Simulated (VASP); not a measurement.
# LaC2 (I4/mmm) in VASP: single point with r2SCAN

Aim: the single point of LaC2 with r2SCAN.

Program: VASP 6.6.1. These are calculated values, not measurements. Logs are shortened: lines on timing, memory, paths and dates and some standing lists are left out, and cuts for length are marked.

### 1 The cell of the first run

The structure is tetragonal, space group I4/mmm (No. 139). The conventional cell has a = 3.934 Å, b = 3.934 Å, c = 6.572 Å, α = 90.00°, β = 90.00°, γ = 90.00°. La (site symmetry 4/mmm) has 10 C at 2.65 to 2.85 Å within 3.5 Å. Within 1.7 Å of C (site symmetry 4mm) lie 1 C at 1.27 Å.

### 2 Single point, r2SCAN

Contents of POSCAR:

```
LaC2
1.0
   -3.9340000000      3.9340000000      6.5720000000
    3.9340000000     -3.9340000000      6.5720000000
    1.9670000000      1.9670000000     -3.2860000000
La C
4 8
Direct
    0.0000000000      0.0000000000      0.0000000000
    0.0000000000      0.5000000000      0.0000000000
    0.5000000000      0.0000000000      0.0000000000
    0.5000000000      0.5000000000      0.0000000000
    0.2015000000      0.2015000000      0.0000000000
    0.2985000000      0.2985000000      0.0000000000
    0.2015000000      0.7015000000      0.0000000000
    0.2985000000      0.7985000000      0.0000000000
    0.7015000000      0.2015000000      0.0000000000
    0.7985000000      0.2985000000      0.0000000000
    0.7015000000      0.7015000000      0.0000000000
    0.7985000000      0.7985000000      0.0000000000
```

Contents of INCAR.step1:

```
SYSTEM = LaC2
PREC = Accurate
ENCUT = 660
ISMEAR = -1
SIGMA = 0.01
LREAL = .False.
LASPH = .True.
NELM = 200
NBANDS = 50
GGA = PE
ALGO = Normal
EDIFF = 1E-5
LWAVE = .True.
LCHARG = .False.
GGA_COMPAT = .False.
LMAXMIX = 6
```

Contents of INCAR.step2:

```
SYSTEM = LaC2
PREC = Accurate
ENCUT = 660
EDIFF = 1E-6
ISMEAR = -1
SIGMA = 0.01
LREAL = .False.
LASPH = .True.
NELM = 200
ALGO = Normal
ISIF = 2
LWAVE = .False.
LCHARG = .False.
METAGGA = R2SCAN
LMIXTAU = .True.
NBANDS = 50
ISTART = 1
GGA_COMPAT = .False.
LMAXMIX = 6
```

Contents of KPOINTS:

```
Automatic mesh
0
Gamma
  2 2 5
  0 0 0
```

Potentials or basis: VASP PAW PBE potentials, release 64 (La, C).

Started as:

```console
> cat potpaw_PBE.64/La/POTCAR potpaw_PBE.64/C/POTCAR > POTCAR
> cp INCAR.step1 INCAR
> mpirun -np 1 vasp_std > vasp.out
> cp INCAR.step2 INCAR
> mpirun -np 1 vasp_std > vasp.out
```

OUTCAR:

```text
SYSTEM = LaC2
   PREC = Accurate
   ENCUT = 660
   EDIFF = 1E-6
   ISMEAR = -1
   LREAL = .False.
   LASPH = .True.
   NELM = 200
   ISIF = 2
   METAGGA = R2SCAN
   ISTART = 1

 ion  position               nearest neighbor table
   1  0.000  0.000  0.000-   5 2.65  12 2.65   5 2.85   7 2.85   8 2.85   9 2.85  10 2.85   6 2.85
                            11 2.85  12 2.85
   2  0.000  0.500  0.000-   7 2.65  10 2.65   5 2.85   6 2.85   7 2.85   8 2.85  11 2.85  12 2.85
                             9 2.85  10 2.85
   3  0.500  0.000  0.000-   8 2.65   9 2.65   5 2.85   6 2.85   9 2.85  10 2.85  11 2.85  12 2.85
                             7 2.85   8 2.85
   4  0.500  0.500  0.000-   6 2.65  11 2.65  11 2.85   7 2.85   8 2.85   9 2.85  10 2.85  12 2.85
                             5 2.85   6 2.85
   5  0.202  0.202  0.000-   6 1.27   1 2.65   2 2.85   3 2.85   4 2.85   1 2.85
   6  0.298  0.298  0.000-   5 1.27   4 2.65   3 2.85   4 2.85   2 2.85   1 2.85
   7  0.202  0.702  0.000-   8 1.27   2 2.65   3 2.85   4 2.85   1 2.85   2 2.85
   8  0.298  0.798  0.000-   7 1.27   3 2.65   3 2.85   4 2.85   1 2.85   2 2.85
   9  0.702  0.202  0.000-  10 1.27   3 2.65   2 2.85   4 2.85   1 2.85   3 2.85
  10  0.798  0.298  0.000-   9 1.27   2 2.65   2 2.85   4 2.85   1 2.85   3 2.85
  11  0.702  0.702  0.000-  12 1.27   4 2.65   3 2.85   1 2.85   2 2.85   4 2.85
  12  0.798  0.798  0.000-  11 1.27   1 2.65   2 2.85   3 2.85   1 2.85   4 2.85

  Warning from LATTYP: Got some problem with cell dimensions!
  Tried to take original basis but could not verify dimensions!
  LATTYP: Found a base centered monoclinic cell.
 ALAT       =     8.6106849902
 B/A-ratio  =     1.2922354402
 C/A-ratio  =     0.5000000000
 COS(beta)  =    -0.1650637835

  Lattice vectors:

 A1 = (  -1.9670000000,   5.9010000000,   3.2860000000)
 A2 = (   5.9010000000,  -1.9670000000,   3.2860000000)
 A3 = (   1.9670000000,   1.9670000000,  -3.2860000000)

Analysis of symmetry for initial positions (statically):
=====================================================================
 Subroutine PRICEL returns following result:

  LATTYP: Found a body centered tetragonal cell.
 ALAT       =     3.9340000000
 C/A-ratio  =     1.6705643111

  Lattice vectors:

 A1 = (  -1.9670000000,   1.9670000000,   3.2860000000)
 A2 = (   1.9670000000,  -1.9670000000,   3.2860000000)
 A3 = (   1.9670000000,   1.9670000000,  -3.2860000000)

   4 primitive cells build up your supercell.

 Routine SETGRP: Setting up the symmetry group for a
 base centered monoclinic supercell.

 Subroutine GETGRP returns: Found  4 space group operations
 (whereof  4 operations were pure point group operations)
 out of a pool of  4 trial point group operations.

The static configuration has the point symmetry C_2h.

Analysis of symmetry for dynamics (positions and initial velocities):
=====================================================================
 Subroutine PRICEL returns following result:

  LATTYP: Found a body centered tetragonal cell.
 ALAT       =     3.9340000000
 C/A-ratio  =     1.6705643111

  Lattice vectors:

 A1 = (  -1.9670000000,   1.9670000000,   3.2860000000)
 A2 = (   1.9670000000,  -1.9670000000,   3.2860000000)
 A3 = (   1.9670000000,   1.9670000000,  -3.2860000000)

   4 primitive cells build up your supercell.

 Routine SETGRP: Setting up the symmetry group for a
 base centered monoclinic supercell.

 Subroutine GETGRP returns: Found  4 space group operations
 (whereof  4 operations were pure point group operations)
 out of a pool of  4 trial point group operations.

The dynamic configuration has the point symmetry C_2h.

 Subroutine INISYM returns: Found  4 space group operations
 (whereof  4 operations are pure point group operations),
 and found     4 'primitive' translations

----------------------------------------------------------------------------------------

                                     Primitive cell

  volume of cell :      50.8553

  direct lattice vectors                    reciprocal lattice vectors
    -1.967000000  1.967000000  3.286000000     0.000000000  0.254194204  0.152160682
     1.967000000 -1.967000000  3.286000000     0.254194204  0.000000000  0.152160682
     1.967000000  1.967000000 -3.286000000     0.254194204  0.254194204  0.000000000

  length of vectors
     4.305342495  4.305342495  4.305342495     0.296255914  0.296255914  0.359484891

  position of ions in fractional coordinates (direct lattice)
     0.000000000  0.000000000  0.000000000
     0.403000000  0.403000000  0.000000000
     0.597000000  0.597000000  0.000000000

  ion indices of the primitive-cell ions
   primitive index   ion index
                 1           1
                 2           5
                 3          12

----------------------------------------------------------------------------------------

 KPOINTS: Automatic mesh

Automatic generation of k-mesh.
 Grid dimensions read from file:
 generate k-points for:    2    2    5

 Generating k-lattice:

  Cartesian coordinates                     Fractional coordinates (reciprocal lattice)
     0.000000000  0.063548551  0.038040170     0.500000000 -0.000000000  0.000000000
     0.063548551  0.000000000  0.038040170    -0.000000000  0.500000000  0.000000000
     0.050838841  0.050838841  0.000000000     0.000000000  0.000000000  0.200000000

  Length of vectors
     0.074063979  0.074063979  0.071896978

  Shift w.r.t. Gamma in fractional coordinates (k-lattice)
     0.000000000  0.000000000  0.000000000

 Subroutine IBZKPT returns following result:
 ===========================================

 Found      9 irreducible k-points:

 Following reciprocal coordinates:
            Coordinates               Weight
  0.000000  0.000000  0.000000      1.000000
  0.500000 -0.000000  0.000000      2.000000
  0.500000  0.500000  0.000000      1.000000
  0.000000  0.000000  0.200000      2.000000
  0.500000 -0.000000  0.200000      4.000000
  0.500000  0.500000  0.200000      2.000000
  0.000000  0.000000  0.400000      2.000000
  0.500000 -0.000000  0.400000      4.000000
  0.500000  0.500000  0.400000      2.000000
   k-points           NKPTS =      9   k-points in BZ     NKDIM =      9   number of bands    NBANDS=     50
   number of dos      NEDOS =    301   number of ions     NIONS =     12
   total plane-waves  NPLWV = 186624
   dimension x,y,z NGX =    72 NGY =   72 NGZ =   36
   dimension x,y,z NGXF=   144 NGYF=  144 NGZF=   72
   ions per type =               4   8
   NGX,Y,Z   is equivalent  to a cutoff of  13.90, 13.90, 13.90 a.u.
   NGXF,Y,Z  is equivalent  to a cutoff of  27.80, 27.80, 27.80 a.u.
 SYSTEM =  LaC2
   PREC   = accura    normal or accurate (medium, high low for compatibility)
   ISTART =      1    job   : 0-new  1-cont  2-samecut
   ICHARG =      0    charge: 1-file 2-atom 10-const
   ISPIN  =      1    spin polarized calculation?
   LNONCOLLINEAR =      F non collinear calculations
   LSORBIT =      F    spin-orbit coupling
   LASPH  =      T    aspherical Exc in radial PAW
   ENCUT  =  660.0 eV  48.51 Ry    6.96 a.u.  18.04 18.04  9.02*2*pi/ulx,y,z
   NELM   =    200;   NELMIN=  2; NELMDL=  0     # of ELM steps
   EDIFF  = 0.1E-05   stopping-criterion for ELM
   LREAL  =      F    real-space projection
   EDIFFG = 0.1E-04   stopping-criterion for IOM
   NSW    =      0    number of steps for IOM
   IBRION =     -1    ionic relax: 0-MD 1-quasi-New 2-CG
   NFREE  =      0    steps in history (QN), initial steepest desc. (CG)
   ISIF   =      2    stress and relaxation
   ISYM   =      2    0-nonsym 1-usesym 2-fastsym
   POTIM  = 0.5000    time-step for ionic-motion
   TEBEG  =    0.0;   TEEND  =   0.0 temperature during run
   PSTRESS=    0.0 pullay stress
   NELECT =      76.0000    total number of electrons
   NUPDOWN=      -1.0000    fix difference up-down
   EMIN   =  10.00;   EMAX   =-10.00  energy-range for DOS
   EFERMI =   0.00;   METHOD = LEGACY
   ISMEAR =    -1;   SIGMA  =   0.01  broadening in eV -4-tet -1-fermi 0-gaus
   EFERMI_NEDOS =   21; number of points for ismear=-14 and -15
   IALGO  =     38    algorithm
   IMIX   =      4    mixing-type and parameters
     AMIX     =   0.40;   BMIX     =  1.00
     AMIX_MAG =   1.60;   BMIX_MAG =  1.00
  volume/ion in A,a.u.               =      16.95       114.40
  Fermi-wavevector in a.u.,A,eV,Ry     =   1.179091  2.228159 18.915571  1.390255
  Thomas-Fermi vector in A             =   2.315408
   LORBIT       =      0    0 simple, 1 ext, 2 COOP (PROOUT), +10 PAW based schemes
   METAGGA = R2SCAN    functional components
   LHFCALC =     F    Hartree Fock is set to
   AEXX    =    0.0000 exact exchange contribution
   IVDW    =     0    specifies the selected vdW correction
   LEPSILON=     F    determine dielectric tensor
   LRPA    =     F    only Hartree local field effects (RPA)
 non-spin polarized calculation
  energy-cutoff  :      660.00
  volume of cell :      203.42
 maximum number of plane-waves:      7861
   NGX = 37   NGY = 37   NGZ = 19

 number of electron      75.9999999 magnetization

 Free energy of the ion-electron system (eV)
  ---------------------------------------------------
  ext. energy  EPLUGINS =         0.00000000
  ---------------------------------------------------
  free energy    TOTEN  =      -202.46703864 eV

  energy without entropy =     -202.46514993  energy(sigma->0) =     -202.46609429

 E-fermi :   7.5481     XC(G=0): -10.7867

 val. band max:        7.5466986595   @ k =   0.5000   0.5000   0.4000
 cond. band min:       7.5998952622   @ k =   0.5000  -0.0000   0.2000
 fundamental gap:      0.0531966027
 Fermi energy:         7.5480653779

 k-point     1 :       0.0000    0.0000    0.0000
  band No.  band energies     occupation
      1     -26.2884      2.00000
      2     -26.2077      2.00000
      3     -26.2077      2.00000
      4     -26.1648      2.00000
      5     -10.9238      2.00000
      6     -10.9238      2.00000
[... 42 lines left out ...]
     49      10.0450      0.00000
     50      10.0918      0.00000

 k-point     2 :       0.5000   -0.0000    0.0000
  band No.  band energies     occupation
      1     -26.2483      2.00000
      2     -26.2483      2.00000
      3     -26.1864      2.00000
      4     -26.1864      2.00000
      5     -10.5476      2.00000
      6     -10.5476      2.00000
[... 42 lines left out ...]
     49      10.0947      0.00000
     50      10.1197      0.00000

 k-point     3 :       0.5000    0.5000    0.0000
  band No.  band energies     occupation
      1     -26.2258      2.00000
      2     -26.2258      2.00000
      3     -26.2093      2.00000
      4     -26.2093      2.00000
      5     -10.4359      2.00000
      6     -10.4359      2.00000
[... 42 lines left out ...]
     49      10.1044      0.00000
     50      10.1141      0.00000

 k-point     4 :       0.0000    0.0000    0.2000
  band No.  band energies     occupation
      1     -26.2449      2.00000
      2     -26.2091      2.00000
      3     -26.2091      2.00000
      4     -26.1839      2.00000
      5     -10.4946      2.00000
      6     -10.4946      2.00000
[... 204 lines left out ...]
 k-point     8 :       0.5000   -0.0000    0.4000
  band No.  band energies     occupation
      1     -26.2221      2.00000
      2     -26.2099      2.00000
      3     -26.2035      2.00000
      4     -26.1747      2.00000
      5     -10.6825      2.00000
      6     -10.6662      2.00000
[... 42 lines left out ...]
     49      10.0953      0.00000
     50      10.1635      0.00000

 k-point     9 :       0.5000    0.5000    0.4000
  band No.  band energies     occupation
      1     -26.2365      2.00000
      2     -26.1955      2.00000
      3     -26.1955      2.00000
      4     -26.1828      2.00000
      5     -10.5449      2.00000
      6     -10.5449      2.00000
[... 42 lines left out ...]
     49      10.0865      0.00000
     50      10.1207      0.00000

------------------------ aborting loop because EDIFF is reached ----------------------------------------

  FORCE on cell =-STRESS in cart. coord.  units (eV):
  Direction    XX          YY          ZZ          XY          YZ          ZX
  --------------------------------------------------------------------------------------
  -------------------------------------------------------------------------------------
  Total        0.5481954      0.5481954      5.2327330      1.0137166      0.5583183      0.5583146
  in kB        4.3176730      4.3176730     41.2138223      7.9841899      4.3974022      4.3973732
  external PRESSURE =      16.6163894 kB  Pullay stress =       0.0000000 kB

 VOLUME and BASIS-vectors are now :
 -----------------------------------------------------------------------------
  energy-cutoff  :      660.00
  volume of cell :      203.42
      direct lattice vectors                 reciprocal lattice vectors
    -3.934000000  3.934000000  6.572000000     0.000000000  0.127097102  0.076080341
     3.934000000 -3.934000000  6.572000000     0.127097102  0.000000000  0.076080341
     1.967000000  1.967000000 -3.286000000     0.254194204  0.254194204  0.000000000

 POSITION                                       TOTAL-FORCE (eV/Angst)
 -----------------------------------------------------------------------------------
      0.00000      0.00000      0.00000        -0.000000      0.000000     -0.000000
      1.96700     -1.96700      3.28600        -0.000000      0.000000     -0.000000
     -1.96700      1.96700      3.28600        -0.000000      0.000000     -0.000000
      0.00000      0.00000      6.57200        -0.000000      0.000000     -0.000000
      0.00000      0.00000      2.64852        -0.001857     -0.001857     -0.816693
      0.00000      0.00000      3.92348         0.001857      0.001857      0.816693
      1.96700     -1.96700      5.93452        -0.001857     -0.001857     -0.816693
      1.96700     -1.96700      7.20948         0.001857      0.001857      0.816693
     -1.96700      1.96700      5.93452        -0.001857     -0.001857     -0.816693
     -1.96700      1.96700      7.20948         0.001857      0.001857      0.816693
      0.00000      0.00000      9.22052        -0.001857     -0.001857     -0.816693
      0.00000      0.00000     10.49548         0.001857      0.001857      0.816693
 -----------------------------------------------------------------------------------
    total drift:                                0.000000      0.000000      0.000000

  FREE ENERGIE OF THE ION-ELECTRON SYSTEM (eV)
  ---------------------------------------------------
  free  energy   TOTEN  =      -202.4670386380 eV

  energy  without entropy=     -202.4651499322  energy(sigma->0) =     -202.46609429
```

Wall time 11 min (1 thread of Intel Xeon Platinum 8488C (Sapphire Rapids), shared host); peak memory 0.55 GiB.

What came out:

- Free energy: -202.4670 eV
- Pressure: 1.7 GPa
- Largest force: 0.817 eV/Å
- Band gap on the k mesh: zero (bands 38 and 39 overlap by 0.63 eV)

Forces in eV/Å, atoms in the order of the input:
```
La   0.000  0.000  0.000
La   0.000  0.000  0.000
La   0.000  0.000  0.000
La   0.000  0.000  0.000
C   -0.002 -0.002 -0.817
C    0.002  0.002  0.817
C   -0.002 -0.002 -0.817
C    0.002  0.002  0.817
C   -0.002 -0.002 -0.817
C    0.002  0.002  0.817
C   -0.002 -0.002 -0.817
C    0.002  0.002  0.817
```

Stress tensor (GPa, compression positive):
```
0.43 0.80 0.44
0.80 0.43 0.44
0.44 0.44 4.12
```

Caveat: the k points lie up to 0.45 Å⁻¹ apart, too coarse for converged energies and pressures of a metal; the PAW data sets were made with another functional, which shifts forces and pressure a little; spin-orbit coupling is left out, which moves the levels of the heavy elements.

The gap in the log of VASP goes by the Fermi energy; the results here count the filled bands.